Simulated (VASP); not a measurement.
# KRb2LuCl6 (Fm-3m) in VASP: a series of runs

KRb2LuCl6 is run at these levels: r2SCAN; tasks: single point.

Program: VASP 6.6.1. These are calculated values, not measurements. Logs are shortened: lines on timing, memory, paths and dates and some standing lists are left out, and cuts for length are marked.

## (1) The cell of the first run

It takes space group Fm-3m (No. 225, cubic). Conventional cell: a = 11.149 Å, b = 11.149 Å, c = 11.149 Å, α = 90.00°, β = 90.00°, γ = 90.00°. K (site symmetry m-3m) has 6 Cl at 3.00 Å within 3.9 Å. Rb (site symmetry -43m) has 12 Cl at 3.95 Å and 4 K at 4.83 Å and 4 Lu at 4.83 Å within 5.2 Å. Lu (site symmetry m-3m) has 6 Cl at 2.58 Å within 3.4 Å. Within 3.4 Å of Cl (site symmetry 4mm) lie 1 Lu at 2.58 Å and 1 K at 3.00 Å.

## (2) Single point, r2SCAN

POSCAR reads:

```
KRb2LuCl6
1.0
    0.0000000000      5.5746470000      5.5746470000
    5.5746470000      0.0000000000      5.5746470000
    5.5746470000      5.5746470000      0.0000000000
K Rb Lu Cl
1 2 1 6
Direct
    0.5000000000      0.5000000000      0.5000000000
    0.7500000000      0.7500000000      0.7500000000
    0.2500000000      0.2500000000      0.2500000000
    0.0000000000      0.0000000000      0.0000000000
    0.7687200000      0.2312800000      0.2312800000
    0.2312800000      0.2312800000      0.7687200000
    0.2312800000      0.7687200000      0.7687200000
    0.2312800000      0.7687200000      0.2312800000
    0.7687200000      0.2312800000      0.7687200000
    0.7687200000      0.7687200000      0.2312800000
```

INCAR.step1 reads:

```
SYSTEM = KRb2LuCl6
ALGO     = Normal         ! electronic algorithm
EDIFF    = 1E-4           ! SCF threshold, eV
ENCUT    = 520            ! plane-wave cutoff, eV
GGA      = PE             ! functional
ISMEAR   = 0              ! smearing method
LASPH    = .TRUE.         ! aspherical terms in the spheres
LCHARG   = .FALSE.        ! write CHGCAR
LREAL    = .FALSE.        ! projectors in reciprocal space
LWAVE    = .TRUE.         ! write WAVECAR
NBANDS   = 58             ! bands
NELM     = 100            ! most SCF steps
PREC     = Accurate       ! precision mode
SIGMA    = 0.01           ! smearing width, eV
```

INCAR.step2 reads:

```
SYSTEM = KRb2LuCl6
ALGO     = Normal         ! electronic algorithm
EDIFF    = 1E-7           ! SCF threshold, eV
ENCUT    = 520            ! plane-wave cutoff, eV
ISIF     = 2              ! what is computed and relaxed
ISMEAR   = 0              ! smearing method
ISTART   = 1            
LASPH    = .TRUE.         ! aspherical terms in the spheres
LCHARG   = .TRUE.         ! write CHGCAR
LELF     = .TRUE.         ! ELF
LMIXTAU  = .TRUE.       
LREAL    = .FALSE.        ! projectors in reciprocal space
LVHAR    = .TRUE.       
LWAVE    = .FALSE.        ! write WAVECAR
METAGGA  = R2SCAN         ! meta-GGA
NBANDS   = 58             ! bands
NELM     = 100            ! most SCF steps
PREC     = Accurate       ! precision mode
SIGMA    = 0.01           ! smearing width, eV
```

KPOINTS reads:

```
k-points
0
G
  3 3 3
  0 0 0
```

Potentials or basis: VASP PAW PBE potentials, release 64 (K_sv, Rb_sv, Lu, Cl).

Launch:

```
> cat potpaw_PBE.64/K_sv/POTCAR potpaw_PBE.64/Rb_sv/POTCAR potpaw_PBE.64/Lu/POTCAR potpaw_PBE.64/Cl/POTCAR > POTCAR
> cp INCAR.step1 INCAR
> mpirun -np 1 vasp_std > vasp.out
> cp INCAR.step2 INCAR
> mpirun -np 1 vasp_std > vasp.out
```

OUTCAR:

```text
SYSTEM = KRb2LuCl6
   EDIFF = 1E-7
   ENCUT = 520
   ISIF = 2
   ISMEAR = 0
   ISTART = 1
   LASPH = .TRUE.
   LREAL = .FALSE.
   METAGGA = R2SCAN
   NELM = 100
   PREC = Accurate

 ion  position               nearest neighbor table
   1  0.500  0.500  0.500-   5 3.00   6 3.00   7 3.00   8 3.00   9 3.00  10 3.00
   2  0.750  0.750  0.750-   7 3.95   9 3.95  10 3.95   5 3.95   8 3.95  10 3.95   5 3.95   6 3.95
                             9 3.95   6 3.95   7 3.95   8 3.95   3 5.57   3 5.57   3 5.57   3 5.57
   3  0.250  0.250  0.250-   5 3.95   9 3.95  10 3.95   7 3.95   8 3.95  10 3.95   6 3.95   7 3.95
                             9 3.95   5 3.95   6 3.95   8 3.95   2 5.57   2 5.57   2 5.57   2 5.57
   4  0.000  0.000  0.000-   5 2.58   6 2.58   7 2.58   8 2.58   9 2.58  10 2.58
   5  0.769  0.231  0.231-   4 2.58   1 3.00   2 3.95   3 3.95   2 3.95   3 3.95
   6  0.231  0.231  0.769-   4 2.58   1 3.00   2 3.95   3 3.95   2 3.95   3 3.95
   7  0.231  0.769  0.769-   4 2.58   1 3.00   2 3.95   2 3.95   3 3.95   3 3.95
   8  0.231  0.769  0.231-   4 2.58   1 3.00   2 3.95   3 3.95   2 3.95   3 3.95
   9  0.769  0.231  0.769-   4 2.58   1 3.00   2 3.95   2 3.95   3 3.95   3 3.95
  10  0.769  0.769  0.231-   4 2.58   1 3.00   2 3.95   2 3.95   3 3.95   3 3.95

  LATTYP: Found a face centered cubic cell.
 ALAT       =    11.1492940000

  Lattice vectors:

 A1 = (   0.0000000000,   5.5746470000,   5.5746470000)
 A2 = (   5.5746470000,   0.0000000000,   5.5746470000)
 A3 = (   5.5746470000,   5.5746470000,   0.0000000000)

Analysis of symmetry for initial positions (statically):
=====================================================================
 Subroutine PRICEL returns:
 Original cell was already a primitive cell.

 Routine SETGRP: Setting up the symmetry group for a
 face centered cubic supercell.

 Subroutine GETGRP returns: Found 48 space group operations
 (whereof 48 operations were pure point group operations)
 out of a pool of 48 trial point group operations.

The static configuration has the point symmetry O_h .

Analysis of symmetry for dynamics (positions and initial velocities):
=====================================================================
 Subroutine PRICEL returns:
 Original cell was already a primitive cell.

 Routine SETGRP: Setting up the symmetry group for a
 face centered cubic supercell.

 Subroutine GETGRP returns: Found 48 space group operations
 (whereof 48 operations were pure point group operations)
 out of a pool of 48 trial point group operations.

The dynamic configuration has the point symmetry O_h .

 Subroutine INISYM returns: Found 48 space group operations
 (whereof 48 operations are pure point group operations),
 and found     1 'primitive' translations

----------------------------------------------------------------------------------------

                                     Primitive cell

  volume of cell :     346.4831

  direct lattice vectors                    reciprocal lattice vectors
     0.000000000  5.574647000  5.574647000    -0.089691778  0.089691778  0.089691778
     5.574647000  0.000000000  5.574647000     0.089691778 -0.089691778  0.089691778
     5.574647000  5.574647000  0.000000000     0.089691778  0.089691778 -0.089691778

  length of vectors
     7.883741393  7.883741393  7.883741393     0.155350716  0.155350716  0.155350716

  position of ions in fractional coordinates (direct lattice)
     0.500000000  0.500000000  0.500000000
     0.750000000  0.750000000  0.750000000
     0.250000000  0.250000000  0.250000000
     0.000000000  0.000000000  0.000000000
     0.768720000  0.231280000  0.231280000
     0.231280000  0.231280000  0.768720000
     0.231280000  0.768720000  0.768720000
     0.231280000  0.768720000  0.231280000
     0.768720000  0.231280000  0.768720000
     0.768720000  0.768720000  0.231280000

  ion indices of the primitive-cell ions
   primitive index   ion index
                 1           1
                 2           2
                 3           3
                 4           4
                 5           5
                 6           6
                 7           7
                 8           8
                 9           9
                10          10

----------------------------------------------------------------------------------------

 KPOINTS: k-points

Automatic generation of k-mesh.
 Grid dimensions read from file:
 generate k-points for:    3    3    3

 Generating k-lattice:

  Cartesian coordinates                     Fractional coordinates (reciprocal lattice)
    -0.029897259  0.029897259  0.029897259     0.333333333  0.000000000  0.000000000
     0.029897259 -0.029897259  0.029897259     0.000000000  0.333333333  0.000000000
     0.029897259  0.029897259 -0.029897259     0.000000000  0.000000000  0.333333333

  Length of vectors
     0.051783572  0.051783572  0.051783572

  Shift w.r.t. Gamma in fractional coordinates (k-lattice)
     0.000000000  0.000000000  0.000000000

 Subroutine IBZKPT returns following result:
 ===========================================

 Found      4 irreducible k-points:

 Following reciprocal coordinates:
            Coordinates               Weight
  0.000000  0.000000  0.000000      1.000000
  0.333333  0.000000  0.000000      8.000000
  0.333333  0.333333  0.000000      6.000000
 -0.333333  0.333333  0.000000     12.000000
   k-points           NKPTS =      4   k-points in BZ     NKDIM =      4   number of bands    NBANDS=     58
   number of dos      NEDOS =    301   number of ions     NIONS =     10
   total plane-waves  NPLWV = 216000
   dimension x,y,z NGX =    60 NGY =   60 NGZ =   60
   dimension x,y,z NGXF=   120 NGYF=  120 NGZF=  120
   ions per type =               1   2   1   6
   NGX,Y,Z   is equivalent  to a cutoff of  12.65, 12.65, 12.65 a.u.
   NGXF,Y,Z  is equivalent  to a cutoff of  25.30, 25.30, 25.30 a.u.
 SYSTEM =  KRb2LuCl6
   PREC   = accura    normal or accurate (medium, high low for compatibility)
   ISTART =      1    job   : 0-new  1-cont  2-samecut
   ICHARG =      0    charge: 1-file 2-atom 10-const
   ISPIN  =      1    spin polarized calculation?
   LNONCOLLINEAR =      F non collinear calculations
   LSORBIT =      F    spin-orbit coupling
   LASPH  =      T    aspherical Exc in radial PAW
   ENCUT  =  520.0 eV  38.22 Ry    6.18 a.u.  14.66 14.66 14.66*2*pi/ulx,y,z
   NELM   =    100;   NELMIN=  2; NELMDL=  0     # of ELM steps
   EDIFF  = 0.1E-06   stopping-criterion for ELM
   LREAL  =      F    real-space projection
   EDIFFG = 0.1E-05   stopping-criterion for IOM
   NSW    =      0    number of steps for IOM
   IBRION =     -1    ionic relax: 0-MD 1-quasi-New 2-CG
   NFREE  =      0    steps in history (QN), initial steepest desc. (CG)
   ISIF   =      2    stress and relaxation
   ISYM   =      2    0-nonsym 1-usesym 2-fastsym
   POTIM  = 0.5000    time-step for ionic-motion
   TEBEG  =    0.0;   TEEND  =   0.0 temperature during run
   PSTRESS=    0.0 pullay stress
   NELECT =      94.0000    total number of electrons
   NUPDOWN=      -1.0000    fix difference up-down
   EMIN   =  10.00;   EMAX   =-10.00  energy-range for DOS
   EFERMI =   0.00;   METHOD = LEGACY
   ISMEAR =     0;   SIGMA  =   0.01  broadening in eV -4-tet -1-fermi 0-gaus
   EFERMI_NEDOS =   21; number of points for ismear=-14 and -15
   IALGO  =     38    algorithm
   IMIX   =      4    mixing-type and parameters
     AMIX     =   0.40;   BMIX     =  1.00
     AMIX_MAG =   1.60;   BMIX_MAG =  1.00
  volume/ion in A,a.u.               =      34.65       233.82
  Fermi-wavevector in a.u.,A,eV,Ry     =   1.059799  2.002729 15.281702  1.123173
  Thomas-Fermi vector in A             =   2.195157
   LORBIT       =      0    0 simple, 1 ext, 2 COOP (PROOUT), +10 PAW based schemes
   METAGGA = R2SCAN    functional components
   LHFCALC =     F    Hartree Fock is set to
   AEXX    =    0.0000 exact exchange contribution
   IVDW    =     0    specifies the selected vdW correction
   LEPSILON=     F    determine dielectric tensor
   LRPA    =     F    only Hartree local field effects (RPA)
 non-spin polarized calculation
 Gauss-broadening in eV      SIGMA  =   0.01
  energy-cutoff  :      520.00
  volume of cell :      346.48
 maximum number of plane-waves:      9377
 NGX is ok and might be reduce to    60
   NGX = 29   NGY = 29   NGZ = 29

 number of electron      93.9999991 magnetization

 Free energy of the ion-electron system (eV)
  ---------------------------------------------------
  ext. energy  EPLUGINS =         0.00000000
  ---------------------------------------------------
  free energy    TOTEN  =      -132.01395749 eV

  energy without entropy =     -132.01395749  energy(sigma->0) =     -132.01395749

 E-fermi :  -2.0410     XC(G=0):  -7.7761

 val. band max:       -2.0881886615   @ k =   0.0000   0.0000   0.0000
 cond. band min:       3.3949975665   @ k =   0.0000   0.0000   0.0000
 fundamental gap:      5.4831862280
 Fermi energy:        -2.0409691827

 k-point     1 :       0.0000    0.0000    0.0000
  band No.  band energies     occupation
      1     -57.3179      2.00000
      2     -30.3543      2.00000
      3     -27.6796      2.00000
      4     -27.6787      2.00000
      5     -27.3796      2.00000
      6     -27.3795      2.00000
[... 50 lines left out ...]
     57       5.9351      0.00000
     58       6.7234      0.00000

 k-point     2 :       0.3333    0.0000    0.0000
  band No.  band energies     occupation
      1     -57.3179      2.00000
      2     -30.3543      2.00000
      3     -27.6793      2.00000
      4     -27.6789      2.00000
      5     -27.3796      2.00000
      6     -27.3795      2.00000
[... 50 lines left out ...]
     57       6.3043      0.00000
     58       6.8705      0.00000

 k-point     3 :       0.3333    0.3333    0.0000
  band No.  band energies     occupation
      1     -57.3179      2.00000
      2     -30.3543      2.00000
      3     -27.6794      2.00000
      4     -27.6789      2.00000
      5     -27.3796      2.00000
      6     -27.3795      2.00000
[... 50 lines left out ...]
     57       6.4471      0.00000
     58       6.6981      0.00000

 k-point     4 :      -0.3333    0.3333    0.0000
  band No.  band energies     occupation
      1     -57.3179      2.00000
      2     -30.3543      2.00000
      3     -27.6791      2.00000
      4     -27.6791      2.00000
      5     -27.3796      2.00000
      6     -27.3795      2.00000
[... 50 lines left out ...]
     57       6.7249      0.00000
     58       6.7734      0.00000

------------------------ aborting loop because EDIFF is reached ----------------------------------------

  FORCE on cell =-STRESS in cart. coord.  units (eV):
  Direction    XX          YY          ZZ          XY          YZ          ZX
  --------------------------------------------------------------------------------------
  -------------------------------------------------------------------------------------
  Total       -1.2460328     -1.2460328     -1.2460328     -0.0000000     -0.0000000      0.0000000
  in kB       -5.7617967     -5.7617967     -5.7617967     -0.0000000     -0.0000000      0.0000000
  external PRESSURE =      -5.7617967 kB  Pullay stress =       0.0000000 kB

 VOLUME and BASIS-vectors are now :
 -----------------------------------------------------------------------------
  energy-cutoff  :      520.00
  volume of cell :      346.48
      direct lattice vectors                 reciprocal lattice vectors
     0.000000000  5.574647000  5.574647000    -0.089691778  0.089691778  0.089691778
     5.574647000  0.000000000  5.574647000     0.089691778 -0.089691778  0.089691778
     5.574647000  5.574647000  0.000000000     0.089691778  0.089691778 -0.089691778

 POSITION                                       TOTAL-FORCE (eV/Angst)
 -----------------------------------------------------------------------------------
      5.57465      5.57465      5.57465        -0.000000      0.000000      0.000000
      8.36197      8.36197      8.36197        -0.000000      0.000000      0.000000
      2.78732      2.78732      2.78732        -0.000000      0.000000     -0.000000
      0.00000      0.00000      0.00000        -0.000000      0.000000      0.000000
      2.57861      5.57465      5.57465         0.057005      0.000000      0.000000
      5.57465      5.57465      2.57861        -0.000000      0.000000      0.057005
      8.57069      5.57465      5.57465        -0.057005      0.000000      0.000000
      5.57465      2.57861      5.57465        -0.000000      0.057005      0.000000
      5.57465      8.57069      5.57465        -0.000000     -0.057005      0.000000
      5.57465      5.57465      8.57069        -0.000000      0.000000     -0.057005
 -----------------------------------------------------------------------------------
    total drift:                                0.000000      0.000000     -0.000000

  FREE ENERGIE OF THE ION-ELECTRON SYSTEM (eV)
  ---------------------------------------------------
  free  energy   TOTEN  =      -132.0139574928 eV

  energy  without entropy=     -132.0139574928  energy(sigma->0) =     -132.01395749
```

It took 9.5 min on 1 thread of AMD EPYC 7R43 (Zen 3), shared host; peak memory 0.55 GiB.

What came out:

```
Free energy            : -132.0140 eV
Pressure               : -0.6 GPa
Largest force          : 0.057 eV/Å
Band gap on the k mesh : 5.48 eV
```

Forces in eV/Å, atoms in the order of the input:
```
K    0.000  0.000  0.000
Rb   0.000  0.000  0.000
Rb   0.000  0.000  0.000
Lu   0.000  0.000  0.000
Cl   0.057  0.000  0.000
Cl   0.000  0.000  0.057
Cl  -0.057  0.000  0.000
Cl   0.000  0.057  0.000
Cl   0.000 -0.057  0.000
Cl   0.000  0.000 -0.057
```

Caveat: the PAW data sets were made with another functional, which shifts forces and pressure a little; spin-orbit coupling is left out, which moves the levels of the heavy elements.

## (3) Single point, r2SCAN

POSCAR is that of step 2.

INCAR.step1 reads:

```
PREC     = Accurate       # precision mode
ENCUT    = 520            # plane-wave cutoff, eV
ISMEAR   = 0              # smearing method
SIGMA    = 0.01           # smearing width, eV
LREAL    = False          # projectors in reciprocal space
LASPH    = True           # aspherical terms in the spheres
NELM     = 100            # most SCF steps
NBANDS   = 58             # bands
GGA      = PE             # functional
ALGO     = Normal         # electronic algorithm
EDIFF    = 1E-4           # SCF threshold, eV
LWAVE    = True           # write WAVECAR
LCHARG   = False          # write CHGCAR
```

INCAR.step2 reads:

```
PREC     = Accurate       # precision mode
ENCUT    = 520            # plane-wave cutoff, eV
EDIFF    = 1E-7           # SCF threshold, eV
ISMEAR   = 0              # smearing method
SIGMA    = 0.01           # smearing width, eV
LREAL    = False          # projectors in reciprocal space
LASPH    = True           # aspherical terms in the spheres
NELM     = 100            # most SCF steps
ALGO     = Normal         # electronic algorithm
ISIF     = 2              # what is computed and relaxed
LWAVE    = False          # write WAVECAR
LCHARG   = False          # write CHGCAR
METAGGA  = R2SCAN         # meta-GGA
LMIXTAU  = True         
NBANDS   = 58             # bands
ISTART   = 1
```

KPOINTS reads:

```
Automatic mesh
0
Gamma
  3 3 3
```

Potentials or basis: VASP PAW PBE potentials, release 64 (K_sv, Rb_sv, Lu, Cl).

Launch:

```
> cat potpaw_PBE.64/K_sv/POTCAR potpaw_PBE.64/Rb_sv/POTCAR potpaw_PBE.64/Lu/POTCAR potpaw_PBE.64/Cl/POTCAR > POTCAR
> cp INCAR.step1 INCAR
> mpirun -np 1 vasp_std > vasp.out
> cp INCAR.step2 INCAR
> mpirun -np 1 vasp_std > vasp.out
```

Wall time 9.7 min (1 thread of AMD EPYC 7R43 (Zen 3), shared host); peak memory 0.53 GiB.

It converged, with:

| Property | Result |
| --- | --- |
| Free energy | -132.0140 eV |
| Pressure | -0.6 GPa |
| Largest force | 0.057 eV/Å |
| Band gap on the k mesh | 5.48 eV |

Forces on the atoms (eV/Å):
```
K    0.000  0.000  0.000
Rb   0.000  0.000  0.000
Rb   0.000  0.000  0.000
Lu   0.000  0.000  0.000
Cl   0.057  0.000  0.000
Cl   0.000  0.000  0.057
Cl  -0.057  0.000  0.000
Cl   0.000  0.057  0.000
Cl   0.000 -0.057  0.000
Cl   0.000  0.000 -0.057
```

Levels at points of the mesh, in eV from the valence-band top:
```tsv
k point	band 45	band 46	band 47	band 48	band 49	band 50
(0.00, 0.00, 0.00)	0.00	0.00	0.00	5.48	6.16	6.16
```

Caveat: the PAW data sets were made with another functional, which shifts forces and pressure a little; spin-orbit coupling is left out, which moves the levels of the heavy elements.
